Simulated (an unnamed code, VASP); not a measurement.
# Cross-check of AlHO2 (Bohmite) between VASP and the unnamed code

Aim: how closely do two programs agree when they are given the same cell, functional and k mesh?

Program: the unnamed code. Level of theory: plane waves, with VASP 6.6.1 beside it; single point at LDA. Results are calculated unless marked as measured.

## 1. Set-up

Symmetry: Cmc2_1, No. 36, orthorhombic system. The conventional cell has a = 2.876 Å, b = 12.240 Å, c = 3.709 Å, α = 90.00°, β = 90.00°, γ = 90.00°. Al has 6 O at 1.81 to 1.95 Å nearest. O has 2 H at 0.93 to 1.81 Å and 2 Al at 1.90 Å nearest. Nearest to O lie 4 Al at 1.81 to 1.95 Å. Nearest to H lie 1 O at 0.93 Å. Farther neighbours and most contacts between anions are not listed.

## 2. The unnamed code: single point, LDA

The unnamed code runs on its default PAW (the set named soft_2) files.

With cell and atoms fixed, the geometry can't cause a difference; cores, projectors, grids and the points listed under the comparison can.

input.yaml reads:

```yaml
crystal:
  lattice:
    - [1.438, -6.12, 0.0]
    - [1.438, 6.12, 0.0]
    - [0.0, 0.0, 3.709]
  atoms:
    - { symbol: Al, position: [0.6834, 0.3166, 0.75] }
    - { symbol: Al, position: [0.3166, 0.6834, 0.25] }
    - { symbol: O, position: [0.0818, 0.9182, 0.7344] }
    - { symbol: O, position: [0.9182, 0.0818, 0.2344] }
    - { symbol: O, position: [0.2901, 0.7099, 0.7313] }
    - { symbol: O, position: [0.7099, 0.2901, 0.2313] }
    - { symbol: H, position: [0.0202, 0.9798, 0.8804] }
    - { symbol: H, position: [0.9798, 0.0202, 0.3804] }
hamiltonian:
  xc: lda
  pseudopotentials: { kind: paw }
kpoints:
  mp_grid: { grid: [7, 7, 5] }
scf:
  occupations: { method: gaussian, width: 0.01 }
  n_extra_bands: 6
output:
  forces: true
  stress: true
  eigenvalues: true
  write_density: true
  write_potential: true
  elf: true
  volumetric_format: npy
```

Run with:

```console
dft run input.yaml --threads 4 --pin off --max-ram 9216MiB --backend cpu --events-out ev --progress --plain --runs-dir out
```

Numbers of over 12 decimals in the logs are rounded to 6 here.

Log:

```text
basis.fft_grid_basis auto: the FFT boxes are laid along the combinations [[1, 1, 0], [0, 1, 0], [0, 0, 1]] of the cell's own vectors, 2.876, 6.287 and 3.709 Å long. The dense box has 20×45×25 points. Along the cell's own vectors, as sized, it would have 45×45×25, 2.25 times as many. Of the 4 symmetry operations that the crystal satisfies within crystal.symmetry.tolerance (time reversal apart; of a slab, those that ke [...]
scf.n_extra_bands = 6 over 16 filled bands (N_el = 32.0): the run solves 22 bands
Engine: dft, aarch64-unknown-linux-gnu
Pseudopotentials: kind: paw
Pseudopotential: Al, paw, valence charge 3, recommended cutoff 420 eV (normal), Al.paw
Pseudopotential: O, paw, valence charge 6, recommended cutoff 420 eV (normal), O.paw
Pseudopotential: H, paw, valence charge 1, recommended cutoff 420 eV (normal), H.paw
Functional definition: SPW92
  exchange = slater_x
  correlation = pw_c
Crystal: 8 atoms, lattice volume = 65.283 Å³
Basis set: ecut = 420 eV, 1277 PW (Γ), FFT grids on a1+a2, a2, a3
Bands: 22, of which v1, the nominal top of the filled ones, is band 16 counted from 1 (15 counted from 0)
Symmetry: 4 space group operations
Space group: Cmc21 (ITA 36), of the structure as read, at distance tolerance 4.0e-5 Å
k-points: 48 of 245 (time reversal used)
Non-local potential: Al, projectors of the file, l = 0: 2, l = 1: 2, l = 2: 1
Non-local potential: O, projectors of the file, l = 0: 2, l = 1: 2, l = 2: 1
Non-local potential: H, projectors of the file, l = 0: 2, l = 1: 1
PAW form: soft (Blöchl's): semilocal exchange-correlation on the pseudo side does not see the compensation charge
PAW frozen core: Al, regenerated for the run's functional, and the local potential with it (the file was generated under x = pbe(κ = 0.804, μ = 0.219515), c = pbe(β = 0.066725))
PAW frozen core: O, regenerated for the run's functional, and the local potential with it (the file was generated under x = pbe(κ = 0.804, μ = 0.219515), c = pbe(β = 0.066725))
PAW one-centre angular grid: Al, 110 points (default); XC on 64 Gauss nodes
PAW one-centre angular grid: O, 110 points (default); XC on 64 Gauss nodes
PAW one-centre angular grid: H, 110 points (default); XC on 64 Gauss nodes
Initial density: superposition of atomic densities (neutral atoms: chi_scale 0, normalization atom), corrected by the library's trained network
Initial wavefunctions: pseudopotential atomic-orbital guess
Functional: x = slater, c = lda
SCF iter   1: F=—  HF=-3286.993680 eV  |F-HF|=—  |Δ(HF+E_count)|=         —  Δρ=1.40e-2  dr2=1.10e-1  ethr=1.77e-3  ⟨swp⟩=7.1  Hψ=6118  notcnv=0
preconditioner: auto → none  [insulator: Δε(μ)=5.126 eV  Ē_g=17.028 eV  σ=0.010 eV  W_gap=1.00  n_scr=14 (ndim 8)  ℏωp=26.0 eV  f_vac=0.047  D(μ)=0.00/eV (n_scr^D=0)  ε∞_Penn≈3.3]
SCF iter   2: F=—  HF=-3286.961817 eV  |F-HF|=—  |Δ(HF+E_count)|=   3.19e-2  Δρ=6.68e-3  dr2=1.29e-2  ethr=3.44e-4  ⟨swp⟩=2.2  Hψ=2269  notcnv=0  defer=75
SCF iter   3: F=—  HF=-3286.957679 eV  |F-HF|=—  |Δ(HF+E_count)|=   4.14e-3  Δρ=1.86e-3  dr2=9.95e-4  ethr=4.03e-5  ⟨swp⟩=2.3  Hψ=1975  notcnv=0  defer=75
SCF iter   4: F=—  HF=-3286.957277 eV  |F-HF|=—  |Δ(HF+E_count)|=   4.02e-4  Δρ=5.92e-4  dr2=1.60e-4  ethr=3.11e-6  ⟨swp⟩=2.7  Hψ=2118  notcnv=0  defer=75
SCF iter   5: F=—  HF=-3286.957225 eV  |F-HF|=—  |Δ(HF+E_count)|=   5.12e-5  Δρ=1.23e-4  dr2=4.08e-6  ethr=5.01e-7  ⟨swp⟩=2.1  Hψ=1578  notcnv=0  defer=75
SCF iter   6: F=—  HF=-3286.957224 eV  |F-HF|=—  |Δ(HF+E_count)|=   1.87e-6  Δρ=2.63e-5  dr2=1.90e-7  ethr=1.27e-8  ⟨swp⟩=2.2  Hψ=1764  notcnv=0  defer=75
SCF iter   7: F=-3286.957223 eV  HF=-3286.957223 eV  |F-HF|=9.38e-9  |Δ(HF+E_count)|=   5.26e-8  Δρ=8.43e-6  dr2=1.87e-8  ethr=3.13e-10  ⟨swp⟩=14.4  Hψ=7636  notcnv=0
SCF 1 converged in 7 iterations: F = -3286.957223 eV  dr2 = 1.87e-8
  greatest PAW one-centre occupation: 0.858 electrons in one spin orbital (limit 2), on the O atom at site 3 (counted from 0), in its partial waves of l = 0
SCF converged after 7 iterations
Free energy (F): -3286.957223 eV
Harris-Foulkes:  -3286.957223 eV  (|F-HF|=9.38e-9)
Internal energy: -3286.957223 eV  (E = F + TS)
E sigma→0 (E₀):  -3286.957223 eV
Fermi energy:    7.187086 eV
--- Per-component energies (eV) ---
  E_band       = -73.508272
  E_kinetic    = 792.116334
  E_local      = -1689.974159  (includes V_loc(G=0)·N_el)
  E_nonlocal   = 223.651785
  E_hartree    = 611.130804
  E_xc         = -391.092326
  E_vxc        = -460.901281  (∫ρ·V_xc dr)
  E_paw        = -1479.789982  (= ΣΔE_a)
  E_vpaw       = -160.673883  (= ΣTr[D̂ρ^β])
  E_aug_tail   = 0.007942  (compensation charges beyond the density's cutoff)
  E_ewald      = -1353.506739
  E_core_change = 0.499119  (= ΣΔE_core)
  E_smearing   = -0.000000  (= −TS)
  E_closure    = 0.000000  (closes the sum)
  Σ components = -3286.957223   (vs F -3286.957223, Δ=0.00e0)
--- Forces (eV/Å), atoms counted from 1 ---
  atom   1  Al     0.00000000     0.40973369    -0.84141573
  atom   2  Al     0.00000000    -0.40973369    -0.84141573
  atom   3  O      0.00000000    -2.95883053    -2.16519264
  atom   4  O      0.00000000     2.95883053    -2.16519264
  atom   5  O      0.00000000     0.38534998     0.85472104
  atom   6  O      0.00000000    -0.38534998     0.85472104
  atom   7  H      0.00000000     2.60279144     2.15189171
  atom   8  H      0.00000000    -2.60279144     2.15189171
  max |Σ_I F_I| component: 8.76e-6 eV/Å
--- Stress (GPa, compression-positive) ---
       -5.911413       0.000000       0.000000
        0.000000       3.323044       0.000000
        0.000000       0.000000       2.635783
  P = ⅓ Tr σ = 0.0158 GPa (0.158 kbar)
--- Band table (eV; the first three rows and the last of 48) ---
  k-point 0: bands = [... 12 lower, 3.2928, 3.6991, 3.9506, 4.5348, 9.8348, 13.3227, 13.6906, 14.2862, ... 2 higher]
  k-point 1: bands = [... 12 lower, 3.2521, 3.3438, 3.5888, 4.2383, 10.6059, 13.8037, 14.0622, 14.0816, ... 2 higher]
  k-point 2: bands = [... 12 lower, 3.1783, 3.5611, 3.6213, 3.7129, 11.9951, 13.2739, 14.0666, 14.4449, ... 2 higher]
  k-point 47: bands = [... 12 lower, 3.1470, 3.5649, 3.7595, 4.1246, 12.3491, 13.5536, 13.9673, 14.8809, ... 2 higher]
```

Elapsed: 3.9 s, on 4 threads of Arm Neoverse V1, shared host; peak memory 0.4 GiB.

The run ends at a pressure of 0.02 GPa, with forces up to 3.7 eV/Å.

## 3. VASP: single point, LDA

The same cell, functional (in two slightly different forms), mesh and smearing now go to VASP, with its own data sets and cutoff.

Lines of VASP's logs that name or quote its potential files are left out.

INCAR reads:

```
SYSTEM = AlHO2
PREC = Accurate
ENCUT = 520
EDIFF = 1E-07
NELM = 100
ISMEAR = 0
SIGMA = 0.01
LREAL = .FALSE.
ALGO = Normal
GGA = CA
NBANDS = 24
LORBIT = 11
LWAVE = .FALSE.
LCHARG = .FALSE.
KPAR = 4
```

POSCAR reads:

```
AlHO2
1.0
    1.4380000000     -6.1200000000      0.0000000000
    1.4380000000      6.1200000000      0.0000000000
    0.0000000000      0.0000000000      3.7090000000
Al O H
2 4 2
Direct
    0.6834000000      0.3166000000      0.7500000000
    0.3166000000      0.6834000000      0.2500000000
    0.0818000000      0.9182000000      0.7344000000
    0.9182000000      0.0818000000      0.2344000000
    0.2901000000      0.7099000000      0.7313000000
    0.7099000000      0.2901000000      0.2313000000
    0.0202000000      0.9798000000      0.8804000000
    0.9798000000      0.0202000000      0.3804000000
```

KPOINTS reads:

```
Automatic mesh
0
Gamma
7 7 5
0 0 0
```

PAW data sets: Al, O and H (PBE family, release 64).

Run with:

```console
mpirun -np 4 vasp_std
```

Log:

```text
[banner, memory and clock lines left out]
running    4 mpi-ranks, on    1 nodes
 distrk:  each k-point on    1 cores,    4 groups
 distr:  one band on    1 cores,    1 groups

 POSCAR found type information on POSCAR AlO H
 POSCAR found :  3 types and       8 ions
|                                                                             |
|               ----> ADVICE to this user running VASP <----                  |
|                                                                             |
|     You enforced a specific xc type in the INCAR file but a different       |
|     [... a line on the potential file left out ...]
|     I HOPE YOU KNOW WHAT YOU ARE DOING!                                     |
|                                                                             |

 LDA part: xc-table for (Slater(with rela. corr.)+CA(PZ))
 , standard interpolation
 POSCAR, INCAR and KPOINTS ok, starting setup
 FFT: planning ... GRIDC
 FFT: planning ... GRID_SOFT
 FFT: planning ... GRID
 WAVECAR not read
 entering main loop
       N       E                     dE             d eps       ncg     rms          rms(c)
DAV:   1     0.141297077865E+03    0.14130E+03   -0.16726E+04  2304   0.125E+03
DAV:   2    -0.540274741756E+02   -0.19532E+03   -0.18726E+03  3128   0.274E+02
DAV:   3    -0.626631822253E+02   -0.86357E+01   -0.86025E+01  3064   0.589E+01
DAV:   4    -0.627364655938E+02   -0.73283E-01   -0.73272E-01  2688   0.627E+00
DAV:   5    -0.627374528543E+02   -0.98726E-03   -0.98721E-03  3072   0.725E-01    0.139E+01
DAV:   6    -0.572383115055E+02    0.54991E+01   -0.17284E+01  3016   0.270E+01    0.468E+00
DAV:   7    -0.570813103416E+02    0.15700E+00   -0.61609E-01  2992   0.517E+00    0.278E+00
DAV:   8    -0.569782105620E+02    0.10310E+00   -0.10503E-01  3008   0.324E+00    0.577E-01
DAV:   9    -0.569719305145E+02    0.62800E-02   -0.20860E-02  3040   0.128E+00    0.214E-01
DAV:  10    -0.569720238548E+02   -0.93340E-04   -0.25189E-03  2656   0.360E-01    0.104E-01
DAV:  11    -0.569719517727E+02    0.72082E-04   -0.65026E-04  3040   0.177E-01    0.304E-02
DAV:  12    -0.569719429495E+02    0.88231E-05   -0.10896E-04  2904   0.967E-02    0.176E-02
DAV:  13    -0.569719390125E+02    0.39370E-05   -0.26924E-05  3008   0.439E-02    0.984E-03
DAV:  14    -0.569719375724E+02    0.14401E-05   -0.50743E-06  2792   0.175E-02    0.344E-03
DAV:  15    -0.569719375701E+02    0.23038E-08   -0.51972E-07  2784   0.549E-03
   1 F= -.56971938E+02 E0= -.56971938E+02  d E =-.764835E-95
```

Hardware: 4 MPI ranks of Intel Xeon 6975P-C (Granite Rapids), shared host.

From OUTCAR (step 3):

```text
ion  position               nearest neighbor table
   1  0.683  0.317  0.750-   6 1.81   3 1.90   3 1.90   5 1.94   5 1.94   6 1.95   2 2.86   2 2.86
                             2 2.86   2 2.86
   2  0.317  0.683  0.250-   5 1.81   4 1.90   4 1.90   6 1.94   6 1.94   5 1.95   1 2.86   1 2.86
                             1 2.86   1 2.86
   3  0.082  0.918  0.734-   7 0.93   1 1.90   1 1.90
   4  0.918  0.082  0.234-   8 0.93   2 1.90   2 1.90
   5  0.290  0.710  0.731-   2 1.81   1 1.94   1 1.94   2 1.95
   6  0.710  0.290  0.231-   1 1.81   2 1.94   2 1.94   1 1.95
   7  0.020  0.980  0.880-   3 0.93
   8  0.980  0.020  0.380-   4 0.93

  LATTYP: Found a base centered orthorhombic cell.
 ALAT       =     2.8760000000
 B/A-ratio  =     4.2559109875
 C/A-ratio  =     1.2896383866

 Subroutine GETGRP returns: Found  4 space group operations
 (whereof  2 operations were pure point group operations)

The static configuration has the point symmetry C_1h.
 The point group associated with its full space group is C_2v.

 Found     48 irreducible k-points:

   k-points           NKPTS =     48   k-points in BZ     NKDIM =     48   number of bands    NBANDS=     24

   dimension x,y,z NGX =    48 NGY =   48 NGZ =   28
   dimension x,y,z NGXF=    96 NGYF=   96 NGZF=   56

   ENCUT  =  520.0 eV  38.22 Ry    6.18 a.u.  11.69 11.69  6.90*2*pi/ulx,y,z

   NELECT =      32.0000    total number of electrons

 k-points in reciprocal lattice and weights: Automatic mesh
   0.00000000  0.00000000  0.00000000       0.004
   0.14285714 -0.00000000  0.00000000       0.016
   0.28571429 -0.00000000  0.00000000       0.016
   0.42857143 -0.00000000  0.00000000       0.016
   0.14285714  0.14285714  0.00000000       0.008
   0.28571429  0.14285714  0.00000000       0.016
   0.42857143  0.14285714  0.00000000       0.016
  -0.42857143  0.14285714  0.00000000       0.016
  -0.28571429  0.14285714  0.00000000       0.016
[...]
0.42857143  0.42857143  0.40000000       0.016
  -0.42857143  0.42857143  0.40000000       0.016

 average (electrostatic) potential at core
       1 -73.8071       2 -73.8071       3 -70.5318       4 -70.5318       5 -69.6691
       6 -69.6691       7 -34.5089       8 -34.5089

 E-fermi :   3.2290

 k-point     1 :       0.0000    0.0000    0.0000
  band No.  band energies     occupation
    ...
     12       1.1603      2.00000
     13       1.8360      2.00000
     14       2.2367      2.00000
     15       2.4930      2.00000
     16       3.0797      2.00000
     17       8.3790      0.00000
     18      11.8419      0.00000
     19      12.2446      0.00000
     20      12.8266      0.00000
     21      14.6261      0.00000
    ...

 k-point     2 :       0.1429   -0.0000    0.0000
  band No.  band energies     occupation
    ...
     12       1.1248      2.00000
     13       1.3845      2.00000
     14       2.2796      2.00000
     15       2.3068      2.00000
     16       2.5027      2.00000
     17       9.1526      0.00000
     18      12.3212      0.00000
     19      12.8319      0.00000
     20      13.1757      0.00000
     21      14.9816      0.00000
    ...

 k-point     3 :       0.2857   -0.0000    0.0000
  band No.  band energies     occupation
    ...
     12       0.8201      2.00000
     13       1.0837      2.00000
     14       1.8460      2.00000
     15       1.9897      2.00000
     16       2.2888      2.00000
     17      10.6077      0.00000
     18      12.8602      0.00000
     19      13.4148      0.00000
     20      13.8699      0.00000
     21      14.7567      0.00000
    ...

  Total       -2.0436431      1.9798585      1.6056490      0.0000000      0.0000000      0.0000000
  in kB      -50.1554931     48.5900776     39.4061549      0.0000000      0.0000000      0.0000000
  external PRESSURE =      12.6135798 kB  Pullay stress =       0.0000000 kB

  energy-cutoff  :      520.00
  volume of cell :       65.28
      direct lattice vectors                 reciprocal lattice vectors
     1.438000000 -6.120000000  0.000000000     0.347705146 -0.081699346  0.000000000
     1.438000000  6.120000000  0.000000000     0.347705146  0.081699346  0.000000000
     0.000000000  0.000000000  3.709000000     0.000000000  0.000000000  0.269614451

 POSITION                                       TOTAL-FORCE (eV/Angst)
 -----------------------------------------------------------------------------------
      1.43800     -2.24482      2.78175         0.000000      0.446462     -0.909779
      1.43800      2.24482      0.92725         0.000000     -0.446462     -0.909779
      1.43800      5.11877      2.72389         0.000000     -3.123711     -2.311520
      1.43800     -5.11877      0.86939         0.000000      3.123711     -2.311520
      1.43800      2.56918      2.71239         0.000000      0.349870      0.906177
      1.43800     -2.56918      0.85789         0.000000     -0.349870      0.906177
      1.43800      5.87275      3.26540         0.000000      2.854340      2.315122
      1.43800     -5.87275      1.41090         0.000000     -2.854340      2.315122
 -----------------------------------------------------------------------------------
    total drift:                               -0.000001     -0.000000      0.000539

  FREE ENERGIE OF THE ION-ELECTRON SYSTEM (eV)
  ---------------------------------------------------
  free  energy   TOTEN  =       -56.9719375701 eV

  energy  without entropy=      -56.9719375701  energy(sigma->0) =      -56.97193757

 total charge
# of ion       s       p       d       tot
------------------------------------------
    1        0.305   0.404   0.000   0.709
    2        0.305   0.404   0.000   0.709
    3        1.540   3.681   0.000   5.221
    4        1.540   3.681   0.000   5.221
    5        1.536   3.620   0.000   5.156
    6        1.536   3.620   0.000   5.156
    7        0.644   0.175   0.000   0.819
    8        0.644   0.175   0.000   0.819
--------------------------------------------------
tot          8.050  15.760   0.000  23.810

[... 3 further parts left out ...]
```

The run ends at a pressure of 1.26 GPa, with forces up to 3.9 eV/Å.

## 4. Differences

Known differences besides the PAW data sets themselves: the two LDA forms differ slightly; the cutoff is 420 eV in the unnamed code and 520 eV in VASP; the unnamed code makes its cores anew for this functional, VASP keeps those of its PBE data sets. Total energies have different zeros and are not compared.

Both answers:

```tsv
quantity	unnamed code	VASP	difference
pressure (GPa)	0.02	1.26	-1.25
gap on the k mesh (eV)	5.295	5.295	+0.001
```

Forces (eV/Å; atoms numbered as in POSCAR):

```tsv
atom	unnamed code x, y, z	VASP x, y, z
Al1	0.000, 0.410, -0.841	0.000, 0.446, -0.910
Al2	0.000, -0.410, -0.841	0.000, -0.446, -0.910
O3	0.000, -2.959, -2.165	0.000, -3.124, -2.312
O4	0.000, 2.959, -2.165	0.000, 3.124, -2.312
O5	0.000, 0.385, 0.855	0.000, 0.350, 0.906
O6	0.000, -0.385, 0.855	0.000, -0.350, 0.906
H7	0.000, 2.603, 2.152	0.000, 2.854, 2.315
H8	0.000, -2.603, 2.152	0.000, -2.854, 2.315
```

The forces differ by 111 meV/Å r.m.s., which is 7.0 % of the r.m.s. force of 1.60 eV/Å (both taken over all components). The unnamed code's pressure holds a Pulay correction of 1.14 GPa; VASP's holds none.

## 5. Looking for the cause

The difference is large enough to ask for its cause, so further runs change the set-up of one program at a time, as the table lists.

```tsv
run	r.m.s. force difference (% of the r.m.s. force)
as above	7.0
cores kept as stored, as VASP does, whose cores stay as stored	6.9
The unnamed code's larger PAW set (cutoff 1050 eV)	5.8
norm-conserving potentials (cutoff 1143 eV)	10
```

Wall times of the further runs, in the table's order: the unnamed code 2.2 s, the unnamed code 11 s and the unnamed code 7.3 s, on 4 threads of Arm Neoverse V1, shared host.

## 6. Outcome

| Property | Result |
| --- | --- |
| r.m.s. force difference (single point, LDA) | 7.0 % of the r.m.s. force |
| difference in pressure (single point, LDA) | -1.2 GPa |

The r.m.s. force difference is 7.0 % of the r.m.s. force (single point, LDA), beyond the 3 % picked in this series as the mark of a large difference. Also far apart in the single point, LDA pair: the difference in pressure, -1.2 GPa. For single point, LDA: no further run halves the r.m.s. force difference; only the unnamed code's side was varied. How closely two codes agree says nothing of how well the functional describes the real material.

[Lines on the potential files, build, host, timing and source positions are cut from VASP's logs without a mark.]

[Logs are printed without paths, hosts, clocks, repeated set-up lines and the standing remarks that a program may print on its own settings, such as how far it seeks lower states.]

[Hosts, paths, dates, database ids (printed as entryN), source tags and the programs' standing remarks are cut or masked in the printed files.]
